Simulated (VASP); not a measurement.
# GdPd3 (Pm-3m) in VASP: single point with PBEsol+U

Aim: the single point of GdPd3 with PBEsol+U.

All numbers are computed with VASP 6.6.1; they aren't measurements. Logs are shortened: lines on timing, memory, paths and dates and some standing lists are left out, and cuts for length are marked.

## 1. The cell of the first run

It takes space group Pm-3m (No. 221, cubic). The conventional cell has a = 4.243 Å, b = 4.243 Å, c = 4.243 Å, α = 90.00°, β = 90.00°, γ = 90.00°. Gd (site symmetry m-3m) has 12 Pd at 3.00 Å within 4.0 Å. Pd (site symmetry 4/mmm) has 4 Gd at 3.00 Å and 8 Pd at 3.00 Å within 4.0 Å.

## 2. Single point, PBEsol+U, collinear spin, antiferromagnetic start

INCAR

```
PREC = Accurate
ENCUT = 520
EDIFF = 1E-6
ISMEAR = -1
SIGMA = 0.1
LREAL = F
LASPH = T
NELM = 150
ALGO = Normal
ISIF = 2
LWAVE = F
LCHARG = F
ISPIN = 2
MAGMOM = 7.75 -7.75 0 0 0 0 0 0
LORBIT = 11
LMAXMIX = 6
LDAU = T
LDAUTYPE = 2
LDAUL = 3 -1
LDAUU = 6 0
LDAUJ = 0 0
LDAUPRINT = 1
GGA = PS
NBANDS = 62
KPAR = 4
```

KPOINTS

```
Automatic mesh
0
Gamma
  5 10 10
```

POSCAR

```
GdPd3
1.0
    8.4864000000      0.0000000000      0.0000000000
    4.2432000000      4.2432000000      0.0000000000
    4.2432000000      0.0000000000      4.2432000000
Gd Pd
2 6
Direct
    0.0000000000      0.0000000000      0.0000000000
    0.5000000000      0.0000000000      0.0000000000
    0.5000000000      0.5000000000      0.5000000000
    0.0000000000      0.5000000000      0.5000000000
    0.0000000000      0.0000000000      0.5000000000
    0.5000000000      0.0000000000      0.5000000000
    0.0000000000      0.5000000000      0.0000000000
    0.5000000000      0.5000000000      0.0000000000
```

Potentials or basis: VASP PAW PBE potentials, release 64 (Gd, Pd).

The run is started by

```
> cat potpaw_PBE.64/Gd/POTCAR potpaw_PBE.64/Pd/POTCAR > POTCAR
> mpirun -np 4 vasp_std > vasp.out
```

OUTCAR:

```text
PREC = Accurate
   ENCUT = 520
   EDIFF = 1E-6
   ISMEAR = -1
   LREAL = F
   LASPH = T
   NELM = 150
   ISIF = 2
   ISPIN = 2
   LORBIT = 11
   GGA = PS

 ion  position               nearest neighbor table
   1  0.000  0.000  0.000-   5 3.00   7 3.00   4 3.00   5 3.00   6 3.00   4 3.00   7 3.00   8 3.00
                             3 3.00   3 3.00   6 3.00   8 3.00
   2  0.500  0.000  0.000-   6 3.00   8 3.00   3 3.00   5 3.00   6 3.00   3 3.00   7 3.00   8 3.00
                             4 3.00   4 3.00   5 3.00   7 3.00
   3  0.500  0.500  0.500-   6 3.00   8 3.00   2 3.00   7 3.00   8 3.00   2 3.00   5 3.00   6 3.00
                             1 3.00   1 3.00   5 3.00   7 3.00
   4  0.000  0.500  0.500-   5 3.00   7 3.00   1 3.00   7 3.00   8 3.00   1 3.00   5 3.00   6 3.00
                             2 3.00   2 3.00   6 3.00   8 3.00
   5  0.000  0.000  0.500-   1 3.00   4 3.00   1 3.00   2 3.00   7 3.00   3 3.00   4 3.00   7 3.00
                             8 3.00   2 3.00   3 3.00   8 3.00
   6  0.500  0.000  0.500-   2 3.00   3 3.00   1 3.00   2 3.00   8 3.00   3 3.00   4 3.00   8 3.00
                             7 3.00   1 3.00   4 3.00   7 3.00
   7  0.000  0.500  0.000-   1 3.00   4 3.00   3 3.00   4 3.00   5 3.00   1 3.00   2 3.00   5 3.00
                             6 3.00   2 3.00   3 3.00   6 3.00
   8  0.500  0.500  0.000-   2 3.00   3 3.00   3 3.00   4 3.00   6 3.00   1 3.00   2 3.00   6 3.00
                             5 3.00   1 3.00   4 3.00   5 3.00

  LATTYP: Found a face centered cubic cell.
 ALAT       =     8.4864000000

  Lattice vectors:

 A1 = (   0.0000000000,  -4.2432000000,   4.2432000000)
 A2 = (  -4.2432000000,   0.0000000000,   4.2432000000)
 A3 = (  -4.2432000000,  -4.2432000000,   0.0000000000)

Analysis of symmetry for initial positions (statically):
=====================================================================
 Subroutine PRICEL returns following result:

  LATTYP: Found a simple cubic cell.
 ALAT       =     4.2432000000
[... 12 lines left out ...]
 Subroutine GETGRP returns: Found 48 space group operations
 (whereof 48 operations were pure point group operations)
 out of a pool of 48 trial point group operations.

The static configuration has the point symmetry O_h .

Analysis of symmetry for dynamics (positions and initial velocities):
=====================================================================
 Subroutine PRICEL returns following result:

  LATTYP: Found a simple cubic cell.
 ALAT       =     4.2432000000
[... 12 lines left out ...]
 Subroutine GETGRP returns: Found 48 space group operations
 (whereof 48 operations were pure point group operations)
 out of a pool of 48 trial point group operations.

The dynamic configuration has the point symmetry O_h .

Analysis of structural, dynamic, and magnetic symmetry:
=====================================================================
 Subroutine PRICEL returns following result:

  LATTYP: Found a simple cubic cell.
 ALAT       =     4.2432000000
[... 12 lines left out ...]
 Subroutine GETGRP returns: Found 48 space group operations
 (whereof 48 operations were pure point group operations)
 out of a pool of 48 trial point group operations.

The overall configuration has the point symmetry O_h .

 Subroutine INISYM returns: Found 48 space group operations
 (whereof 48 operations are pure point group operations),
 and found     2 'primitive' translations

----------------------------------------------------------------------------------------

                                     Primitive cell

  volume of cell :      76.3977

  direct lattice vectors                    reciprocal lattice vectors
     0.000000000 -4.243200000  0.000000000     0.000000000 -0.235671192  0.000000000
     0.000000000  0.000000000 -4.243200000     0.000000000  0.000000000 -0.235671192
     4.243200000  0.000000000  0.000000000     0.235671192  0.000000000  0.000000000

[... 169 lines left out ...]
  o =  0.9919  v = -0.0000  1.0000 -0.0000  0.0000  0.0000  0.0000  0.0000  0.0000  0.0000  0.0000  0.0000  0.0000  0.0000  0.0000      0.0000  0.0000  0.0000  0.0000  0.0000  0.0000  0.0000  0.0000  0.0000  0.0000  0.0000  0.0000  0.0000  0.0000

atom =   2  type =  1  l = 3

 onsite density matrix

spin component  1

  0.0046 -0.0000 -0.0012  0.0000  0.0000 -0.0000  0.0000
 -0.0000  0.0050 -0.0000 -0.0000 -0.0000  0.0000 -0.0000
 -0.0012 -0.0000  0.0053  0.0000  0.0000  0.0000  0.0000
  0.0000 -0.0000  0.0000  0.0037 -0.0000 -0.0000  0.0000
  0.0000 -0.0000  0.0000 -0.0000  0.0053 -0.0000  0.0012
 -0.0000  0.0000  0.0000 -0.0000 -0.0000  0.0062 -0.0000
  0.0000 -0.0000  0.0000  0.0000  0.0012 -0.0000  0.0046

spin component  2

  0.9912  0.0000  0.0000 -0.0000  0.0000 -0.0000  0.0000
  0.0000  0.9919  0.0000  0.0000  0.0000 -0.0000  0.0000
  0.0000  0.0000  0.9912 -0.0000  0.0000  0.0000  0.0000
 -0.0000  0.0000 -0.0000  0.9912  0.0000  0.0000 -0.0000
  0.0000  0.0000  0.0000  0.0000  0.9912  0.0000 -0.0000
 -0.0000 -0.0000  0.0000  0.0000  0.0000  0.9912  0.0000
  0.0000  0.0000  0.0000 -0.0000 -0.0000  0.0000  0.9912

 occupancies and eigenvectors

  o =  0.0037  v =  0.0000 -0.0000  0.0000 -1.0000 -0.0000 -0.0000  0.0000  0.0000  0.0000  0.0000  0.0000  0.0000  0.0000  0.0000      0.0000  0.0000  0.0000  0.0000  0.0000  0.0000  0.0000  0.0000  0.0000  0.0000  0.0000  0.0000  0.0000  0.0000
  o =  0.0037  v =  0.7906 -0.0000  0.6124  0.0000  0.0000  0.0000 -0.0000  0.0000  0.0000  0.0000  0.0000  0.0000  0.0000  0.0000      0.0000  0.0000  0.0000  0.0000  0.0000  0.0000  0.0000  0.0000  0.0000  0.0000  0.0000  0.0000  0.0000  0.0000
  o =  0.0037  v =  0.0000  0.0000  0.0000  0.0000 -0.6124 -0.0000  0.7906  0.0000  0.0000  0.0000  0.0000  0.0000  0.0000  0.0000      0.0000  0.0000  0.0000  0.0000  0.0000  0.0000  0.0000  0.0000  0.0000  0.0000  0.0000  0.0000  0.0000  0.0000
  o =  0.0050  v = -0.0000 -1.0000  0.0000  0.0000 -0.0000 -0.0000  0.0000  0.0000  0.0000  0.0000  0.0000  0.0000  0.0000  0.0000      0.0000  0.0000  0.0000  0.0000  0.0000  0.0000  0.0000  0.0000  0.0000  0.0000  0.0000  0.0000  0.0000  0.0000
  o =  0.0062  v =  0.6124 -0.0000 -0.7906  0.0000 -0.0000  0.0000 -0.0000  0.0000  0.0000  0.0000  0.0000  0.0000  0.0000  0.0000      0.0000  0.0000  0.0000  0.0000  0.0000  0.0000  0.0000  0.0000  0.0000  0.0000  0.0000  0.0000  0.0000  0.0000
  o =  0.0062  v =  0.0000  0.0000 -0.0000  0.0000 -0.0019 -1.0000 -0.0015  0.0000  0.0000  0.0000  0.0000  0.0000  0.0000  0.0000      0.0000  0.0000  0.0000  0.0000  0.0000  0.0000  0.0000  0.0000  0.0000  0.0000  0.0000  0.0000  0.0000  0.0000
  o =  0.0062  v =  0.0000 -0.0000 -0.0000  0.0000  0.7906 -0.0025  0.6124  0.0000  0.0000  0.0000  0.0000  0.0000  0.0000  0.0000      0.0000  0.0000  0.0000  0.0000  0.0000  0.0000  0.0000  0.0000  0.0000  0.0000  0.0000  0.0000  0.0000  0.0000
  o =  0.9912  v =  0.0000  0.0000  0.0000  0.0000  0.0000  0.0000  0.0000  0.0000 -0.0000 -0.0000  0.0000  0.0043 -1.0000  0.0033      0.0000  0.0000  0.0000  0.0000  0.0000  0.0000  0.0000  0.0000  0.0000  0.0000  0.0000  0.0000  0.0000  0.0000
  o =  0.9912  v =  0.0000  0.0000  0.0000  0.0000  0.0000  0.0000  0.0000  0.0000  0.0000 -0.0000  0.0000  0.7906  0.0054  0.6124      0.0000  0.0000  0.0000  0.0000  0.0000  0.0000  0.0000  0.0000  0.0000  0.0000  0.0000  0.0000  0.0000  0.0000
  o =  0.9912  v =  0.0000  0.0000  0.0000  0.0000  0.0000  0.0000  0.0000 -0.6124  0.0000  0.7906 -0.0000  0.0000 -0.0000  0.0000      0.0000  0.0000  0.0000  0.0000  0.0000  0.0000  0.0000  0.0000  0.0000  0.0000  0.0000  0.0000  0.0000  0.0000
  o =  0.9912  v =  0.0000  0.0000  0.0000  0.0000  0.0000  0.0000  0.0000  0.0000 -0.0000  0.0000  0.9998 -0.0106  0.0000  0.0137      0.0000  0.0000  0.0000  0.0000  0.0000  0.0000  0.0000  0.0000  0.0000  0.0000  0.0000  0.0000  0.0000  0.0000
  o =  0.9912  v =  0.0000  0.0000  0.0000  0.0000  0.0000  0.0000  0.0000  0.0000 -0.0000 -0.0000  0.0174  0.6123  0.0000 -0.7905      0.0000  0.0000  0.0000  0.0000  0.0000  0.0000  0.0000  0.0000  0.0000  0.0000  0.0000  0.0000  0.0000  0.0000
  o =  0.9912  v =  0.0000  0.0000  0.0000  0.0000  0.0000  0.0000  0.0000 -0.7906 -0.0000 -0.6124  0.0000 -0.0000  0.0000 -0.0000      0.0000  0.0000  0.0000  0.0000  0.0000  0.0000  0.0000  0.0000  0.0000  0.0000  0.0000  0.0000  0.0000  0.0000
  o =  0.9919  v =  0.0000  0.0000  0.0000  0.0000  0.0000  0.0000  0.0000  0.0000  1.0000 -0.0000  0.0000  0.0000 -0.0000 -0.0000      0.0000  0.0000  0.0000  0.0000  0.0000  0.0000  0.0000  0.0000  0.0000  0.0000  0.0000  0.0000  0.0000  0.0000

 number of electron      96.0000009 magnetization      -0.0000000

 Free energy of the ion-electron system (eV)
  ---------------------------------------------------
  ext. energy  EPLUGINS =         0.00000000
  ---------------------------------------------------
  free energy    TOTEN  =       -65.08422751 eV

  energy without entropy =      -64.97177295  energy(sigma->0) =      -65.02800023

 E-fermi :   6.3204     XC(G=0): -12.1130

 val. band max:        6.3176540331   @ k =   0.2000   0.1000   0.0000
 cond. band min:       6.3329997137   @ k =   0.0000   0.3000   0.0000
 fundamental gap:      0.0153456806
 Fermi energy:         6.3203590936

 spin component 1

 k-point     1 :       0.0000    0.0000    0.0000
  band No.  band energies     occupation
      1     -38.2710      1.00000
      2     -35.1104      1.00000
      3     -15.6516      1.00000
      4     -15.6516      1.00000
      5     -15.6516      1.00000
      6     -13.4427      1.00000
[... 3017 lines left out ...]
     59      10.3413      0.00000
     60      10.3866      0.00000

 [... further k-points ...]

 [bands above 60 left out]

------------------------ aborting loop because EDIFF is reached ----------------------------------------

  FORCE on cell =-STRESS in cart. coord.  units (eV):
  Direction    XX          YY          ZZ          XY          YZ          ZX
  --------------------------------------------------------------------------------------
  -------------------------------------------------------------------------------------
  Total      -12.0094239    -12.0094239    -12.0094239     -0.0000000     -0.0000000      0.0000000
  in kB     -125.9279852   -125.9279852   -125.9279852     -0.0000000     -0.0000000      0.0000000
  external PRESSURE =    -125.9279852 kB  Pullay stress =       0.0000000 kB

 VOLUME and BASIS-vectors are now :
 -----------------------------------------------------------------------------
  energy-cutoff  :      520.00
  volume of cell :      152.80
      direct lattice vectors                 reciprocal lattice vectors
     8.486400000  0.000000000  0.000000000     0.117835596 -0.117835596 -0.117835596
     4.243200000  4.243200000  0.000000000     0.000000000  0.235671192  0.000000000
     4.243200000  0.000000000  4.243200000     0.000000000  0.000000000  0.235671192

 POSITION                                       TOTAL-FORCE (eV/Angst)
 -----------------------------------------------------------------------------------
      0.00000      0.00000      0.00000         0.000000      0.000000     -0.000000
      4.24320      0.00000      0.00000         0.000000     -0.000000     -0.000000
      8.48640      2.12160      2.12160        -0.000000     -0.000000      0.000000
      4.24320      2.12160      2.12160         0.000000     -0.000000      0.000000
      2.12160      0.00000      2.12160        -0.000000      0.000000      0.000000
      6.36480      0.00000      2.12160         0.000000      0.000000      0.000000
      2.12160      2.12160      0.00000        -0.000000     -0.000000     -0.000000
      6.36480      2.12160      0.00000        -0.000000      0.000000     -0.000000
 -----------------------------------------------------------------------------------
    total drift:                                0.000000      0.000000      0.000000

  FREE ENERGIE OF THE ION-ELECTRON SYSTEM (eV)
  ---------------------------------------------------
  free  energy   TOTEN  =       -65.0842275098 eV

  energy  without entropy=      -64.9717729523  energy(sigma->0) =      -65.02800023

 total charge

# of ion       s       p       d       f       tot
--------------------------------------------------
    1        2.059   5.589   0.530   6.967  15.145
    2        2.059   5.589   0.530   6.967  15.145
    3        0.456   0.313   8.541   0.000   9.310
    4        0.456   0.313   8.541   0.000   9.310
    5        0.456   0.313   8.541   0.000   9.310
    6        0.456   0.313   8.541   0.000   9.310
    7        0.456   0.313   8.541   0.000   9.310
    8        0.456   0.313   8.541   0.000   9.310
--------------------------------------------------
tot          6.854  13.055  52.305  13.934  86.149

 magnetization (x)

# of ion       s       p       d       f       tot
--------------------------------------------------
    1        0.004  -0.070   0.069   6.899   6.902
    2       -0.004   0.070  -0.069  -6.899  -6.902
    3        0.000   0.000   0.000   0.000   0.000
    4        0.000   0.000   0.000   0.000   0.000
    5        0.000   0.000   0.000   0.000   0.000
    6        0.000   0.000   0.000   0.000   0.000
    7        0.000   0.000   0.000   0.000   0.000
    8        0.000   0.000   0.000   0.000   0.000
--------------------------------------------------
tot          0.000   0.000   0.000   0.000   0.000
```

Run time: 7.9 min. Hardware: 4 MPI ranks of Intel Xeon Platinum 8488C (Sapphire Rapids), shared host; peak memory 0.76 GiB.

Results:

```
Free energy                                           : -65.0842 eV
Pressure                                              : -12.6 GPa
Band gap on the k mesh                                : zero (filled and empty bands overlap)
Net moment                                            : 0.00 μB per cell
Site moments                                          : Gd +6.90, -6.90; Pd +0.00 μB
Valence electrons inside the program's atomic spheres : Gd 15.14; Pd 9.31
```

Eigenvalues of the final occupation matrices:
```tsv
site	spin	trace	eigenvalues
site 1 f	1	6.94	0.99 0.99 0.99 0.99 0.99 0.99 0.99
site 1 f	2	0.03	0.00 0.00 0.00 0.01 0.01 0.01 0.01
site 2 f	1	0.03	0.00 0.00 0.00 0.01 0.01 0.01 0.01
site 2 f	2	6.94	0.99 0.99 0.99 0.99 0.99 0.99 0.99
```

Caveat: the cell stands under tension; the PAW data sets were made with another functional, which shifts forces and pressure a little; spin-orbit coupling is left out, which moves the levels of the heavy elements.
